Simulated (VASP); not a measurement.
# TiMo (Cmmm) in VASP: a series of runs, part 2 of 2

VASP 6.6.1. Earlier steps stand in the parts before.

## (3) Single point, PBEsol (strain -0.0100 x Voigt [1, 1, 0, 0, 0, 0], atoms carried along)

The input, INCAR:

```
SYSTEM = TiMo
PREC = Accurate ; ENCUT = 520
EDIFF = 1E-6 ; ISMEAR = 0
SIGMA = 0.15 ; LREAL = .False.
LASPH = .True. ; NELM = 100
ALGO = Normal ; ISIF = 2
LWAVE = .False. ; LCHARG = .True.
GGA = PS ; LELF = .True.
LVHAR = .True. ; NBANDS = 20
```

The input, KPOINTS:

```
regular mesh
0
Gamma
  18 18 12
  0 0 0
```

The input, POSCAR:

```
TiMo
1.0
    1.5776362800     -2.3368186164      0.0000000000
    1.5776362800      2.3368186164      0.0000000000
    0.0000000000      0.0000000000      4.2507215034
Ti Mo
1 1
Direct
    0.5000000000      0.5000000000      0.5000000000
    0.0000000000      0.0000000000      0.0000000000
```

Potentials or basis: VASP PAW PBE potentials, release 64 (Ti_sv, Mo_sv).

Run with:

```sh
$ cat potpaw_PBE.64/Ti_sv/POTCAR potpaw_PBE.64/Mo_sv/POTCAR > POTCAR
$ mpirun -np 1 vasp_std > vasp.out
```

OUTCAR:

```text
SYSTEM = TiMo
   PREC = Accurate
   ENCUT = 520
   EDIFF = 1E-6
   ISMEAR = 0
   LREAL = .False.
   LASPH = .True.
   NELM = 100
   ISIF = 2
   GGA = PS

 ion  position               nearest neighbor table
   1  0.500  0.500  0.500-   2 2.65   2 2.65   2 2.65   2 2.65   2 3.16   2 3.16   2 3.16   2 3.16

   2  0.000  0.000  0.000-   1 2.65   1 2.65   1 2.65   1 2.65   1 3.16   1 3.16   1 3.16   1 3.16

  LATTYP: Found a base centered orthorhombic cell.
 ALAT       =     3.1552725600
 B/A-ratio  =     1.4812150595
 C/A-ratio  =     1.3471804488

  Lattice vectors:

 A1 = (   1.5776362800,  -2.3368186164,   0.0000000000)
 A2 = (   1.5776362800,   2.3368186164,   0.0000000000)
 A3 = (   0.0000000000,   0.0000000000,   4.2507215034)

Analysis of symmetry for initial positions (statically):
=====================================================================
 Subroutine PRICEL returns:
 Original cell was already a primitive cell.

 Routine SETGRP: Setting up the symmetry group for a
 base centered orthorhombic supercell.

 Subroutine GETGRP returns: Found  8 space group operations
[... 159 lines left out ...]
  ---------------------------------------------------
  ext. energy  EPLUGINS =         0.00000000
  ---------------------------------------------------
  free energy    TOTEN  =       -20.30905558 eV

  energy without entropy =      -20.28403890  energy(sigma->0) =      -20.29654724

 E-fermi :  10.4173     XC(G=0): -12.8209

 val. band max:       10.4165076650   @ k =  -0.4444   0.3889   0.5000
 cond. band min:      10.4182596521   @ k =   0.2222   0.0556   0.0833
 fundamental gap:      0.0017519871
 Fermi energy:        10.4173027346

 k-point     1 :       0.0000    0.0000    0.0000
  band No.  band energies     occupation
      1     -49.8133      2.00000
      2     -45.6676      2.00000
      3     -24.1518      2.00000
      4     -23.6114      2.00000
      5     -23.4369      2.00000
      6     -21.7826      2.00000
[... 541 lines left out ...]
     19      14.2201      0.00000
     20      18.1925      0.00000

 [... further k-points ...]
[... 5 lines left out ...]
  --------------------------------------------------------------------------------------
  -------------------------------------------------------------------------------------
  Total       -0.6288620     -0.7150932     -0.4946320      0.0000000      0.0000000      0.0000000
  in kB      -32.1470694    -36.5551592    -25.2853099      0.0000000      0.0000000      0.0000000
  external PRESSURE =     -31.3291795 kB  Pullay stress =       0.0000000 kB

 VOLUME and BASIS-vectors are now :
 -----------------------------------------------------------------------------
  energy-cutoff  :      520.00
  volume of cell :       31.34
      direct lattice vectors                 reciprocal lattice vectors
     1.577636280 -2.336818616  0.000000000     0.316929831 -0.213966115  0.000000000
     1.577636280  2.336818616  0.000000000     0.316929831  0.213966115  0.000000000
     0.000000000  0.000000000  4.250721503     0.000000000  0.000000000  0.235254180

 POSITION                                       TOTAL-FORCE (eV/Angst)
 -----------------------------------------------------------------------------------
      1.57764      0.00000      2.12536        -0.000000      0.000000      0.000000
      0.00000      0.00000      0.00000         0.000000      0.000000      0.000000
 -----------------------------------------------------------------------------------
    total drift:                                0.000000      0.000000     -0.000000

  FREE ENERGIE OF THE ION-ELECTRON SYSTEM (eV)
  ---------------------------------------------------
  free  energy   TOTEN  =       -20.3090555808 eV

  energy  without entropy=      -20.2840388989  energy(sigma->0) =      -20.29654724
```

OSZICAR:

```text
N       E                     dE             d eps       ncg     rms          rms(c)
DAV:   1     0.278037520093E+03    0.27804E+03   -0.13826E+04 25508   0.152E+03
DAV:   2    -0.266218520124E+01   -0.28070E+03   -0.27289E+03 26772   0.447E+02
DAV:   3    -0.214750986511E+02   -0.18813E+02   -0.18315E+02 44292   0.100E+02
DAV:   4    -0.221542632803E+02   -0.67916E+00   -0.67683E+00 28952   0.154E+01
DAV:   5    -0.221707330818E+02   -0.16470E-01   -0.16468E-01 33544   0.203E+00    0.169E+01
DAV:   6    -0.211506868620E+02    0.10200E+01   -0.11786E+01 29268   0.282E+01    0.941E+00
DAV:   7    -0.206543732801E+02    0.49631E+00   -0.10674E+01 28888   0.371E+01    0.457E+00
DAV:   8    -0.203029539508E+02    0.35142E+00   -0.15522E+00 27892   0.870E+00    0.148E+00
DAV:   9    -0.203093410466E+02   -0.63871E-02   -0.94086E-02 31576   0.191E+00    0.692E-01
DAV:  10    -0.203091842082E+02    0.15684E-03   -0.10064E-02 28976   0.993E-01    0.139E-01
DAV:  11    -0.203091530926E+02    0.31116E-04   -0.33047E-04 29884   0.207E-01    0.952E-02
DAV:  12    -0.203090558186E+02    0.97274E-04   -0.49433E-04 28516   0.159E-01    0.119E-02
DAV:  13    -0.203090555808E+02    0.23779E-06   -0.79215E-06 25376   0.241E-02
   1 F= -.20309056E+02 E0= -.20296547E+02  d E =-.250167E-01
```

Run time: 1.7 min. Hardware: 1 thread of Intel Xeon 6975P-C (Granite Rapids), shared host; peak memory 0.48 GiB.

What came out:

| Quantity | Value |
| --- | --- |
| Free energy | -20.3091 eV |
| Pressure | -3.1 GPa |
| Band gap on the k mesh | none (metal or under the smearing width) |

Caveat: the PAW data sets were made with another functional, which shifts forces and pressure a little.

## (4) Single point, PBEsol (strain -0.0200 x Voigt [1, 1, 0, 0, 0, 0], atoms carried along)

The input, INCAR:

```
SYSTEM = TiMo
ALGO = Normal ; EDIFF = 1E-6
ENCUT = 520 ; GGA = PS
ISIF = 2 ; ISMEAR = 0
LASPH = .True. ; LCHARG = .False.
LREAL = .False. ; LWAVE = .False.
NBANDS = 20 ; NELM = 100
PREC = Accurate ; SIGMA = 0.15
```

The input, KPOINTS:

```
k-points
0
Gamma
  18 18 12
  0 0 0
```

The input, POSCAR:

```
TiMo
1.0
    1.5617005600     -2.3132143879      0.0000000000
    1.5617005600      2.3132143879      0.0000000000
    0.0000000000      0.0000000000      4.2507215034
Ti Mo
1 1
Direct
    0.5000000000      0.5000000000      0.5000000000
    0.0000000000      0.0000000000      0.0000000000
```

Run with:

```sh
$ cat potpaw_PBE.64/Ti_sv/POTCAR potpaw_PBE.64/Mo_sv/POTCAR > POTCAR
$ mpirun -np 1 vasp_std > vasp.out
```

Wall time 97 s (1 thread of Intel Xeon 6975P-C (Granite Rapids), shared host); peak memory 0.47 GiB.

It converged, with:

| Quantity | Value |
| --- | --- |
| Free energy | -20.3145 eV |
| Pressure | 0.6 GPa |
| Band gap on the k mesh | none (metal or under the smearing width) |

Stress tensor (GPa, compression positive):
```
0.86 0.00 0.00
0.00 0.46 0.00
0.00 0.00 0.45
```

Levels at points of the mesh, in eV from the Fermi level:
```tsv
k point	band 9	band 10	band 11	band 12	band 13	band 14	band 15	band 16	band 17	band 18
(0.00, 0.00, 0.00)	-6.43	-3.97	-1.83	-0.33	0.00	1.03	2.44	2.52	2.68	3.01
(0.50, 0.00, 0.00)	-3.40	-2.08	-1.82	-1.33	-0.35	0.14	1.81	2.56	3.33	3.54
(0.50, 0.50, 0.00)	-4.33	-3.81	-3.34	-1.85	1.23	3.22	3.75	4.02	4.59	4.92
(0.00, 0.00, 0.50)	-4.64	-3.87	-1.40	-0.51	0.34	0.78	1.30	1.70	2.23	2.34
(0.50, 0.00, 0.50)	-4.00	-3.92	-1.97	-1.26	1.73	2.22	2.79	2.87	3.31	3.41
(0.50, 0.50, 0.50)	-3.51	-2.89	-1.68	-1.19	0.13	1.16	1.35	1.99	4.29	4.62
```

Caveat: the PAW data sets were made with another functional, which shifts forces and pressure a little.

## (5) Single point, PBEsol (strain +0.0150 x Voigt [1, 1, 0, 0, 0, 0], atoms carried along)

The input, INCAR:

```
PREC = Accurate ; ENCUT = 520
EDIFF = 1E-6 ; ISMEAR = 0
SIGMA = 0.15 ; LREAL = False
LASPH = True ; NELM = 100
ALGO = Normal ; ISIF = 2
LWAVE = False ; LCHARG = False
GGA = PS ; NBANDS = 20
```

The input, KPOINTS:

```
regular mesh
0
Gamma
  18 18 12
```

The input, POSCAR:

```
TiMo
1.0
    1.6174755800     -2.3958291875      0.0000000000
    1.6174755800      2.3958291875      0.0000000000
    0.0000000000      0.0000000000      4.2507215034
Ti Mo
1 1
Direct
    0.5000000000      0.5000000000      0.5000000000
    0.0000000000      0.0000000000      0.0000000000
```

Run with:

```sh
$ cat potpaw_PBE.64/Ti_sv/POTCAR potpaw_PBE.64/Mo_sv/POTCAR > POTCAR
$ mpirun -np 1 vasp_std > vasp.out
```

Run time: 1.7 min. Hardware: 1 thread of Intel Xeon 6975P-C (Granite Rapids), shared host; peak memory 0.49 GiB.

Results (log left out):

* Free energy: -20.2299 eV
* Pressure: -11.0 GPa
* Band gap on the k mesh: none (metal or under the smearing width)

Stress tensor (GPa, compression positive):
```
-11.81   0.00   0.00
  0.00 -12.27   0.00
  0.00   0.00  -8.91
```

Levels at points of the mesh, in eV from the Fermi level:
```tsv
k point	band 11	band 12	band 13	band 14	band 15	band 16
(0.00, 0.00, 0.00)	-1.66	-0.54	-0.02	1.12	2.22	2.33
(0.50, 0.00, 0.00)	-1.76	-1.33	-0.18	0.09	1.59	2.33
(0.50, 0.50, 0.00)	-3.15	-1.84	0.84	3.25	3.48	3.62
(0.00, 0.00, 0.50)	-1.18	-0.26	0.37	0.92	1.16	1.44
(0.50, 0.00, 0.50)	-1.69	-1.13	1.46	1.90	2.48	2.60
(0.50, 0.50, 0.50)	-1.44	-1.10	0.06	1.11	1.22	1.90
```

Caveat: the PAW data sets were made with another functional, which shifts forces and pressure a little.

## (6) Summary

| cell | gap on the mesh (eV) | pressure (GPa) |
| --- | --- | --- |
| strain +0.0050 x Voigt [1, 1, 0, 0, 0, 0], atoms carried along | none | -8.1 |
| strain -0.0100 x Voigt [1, 1, 0, 0, 0, 0], atoms carried along | none | -3.1 |
| strain -0.0200 x Voigt [1, 1, 0, 0, 0, 0], atoms carried along | none | 0.6 |
| strain +0.0150 x Voigt [1, 1, 0, 0, 0, 0], atoms carried along | none | -11.0 |

Alike in all rows: task single point; level PBEsol; potentials or basis VASP PAW PBE potentials, release 64 (Ti_sv, Mo_sv); no spin polarisation; k mesh 18 × 18 × 12; cutoff (eV) 520; smearing gaussian 0.15 eV.

Caveats: the PAW data sets were made with another functional, which shifts forces and pressure a little.

Total energies depend on the potentials used, so only differences within one code and one set of settings carry meaning.
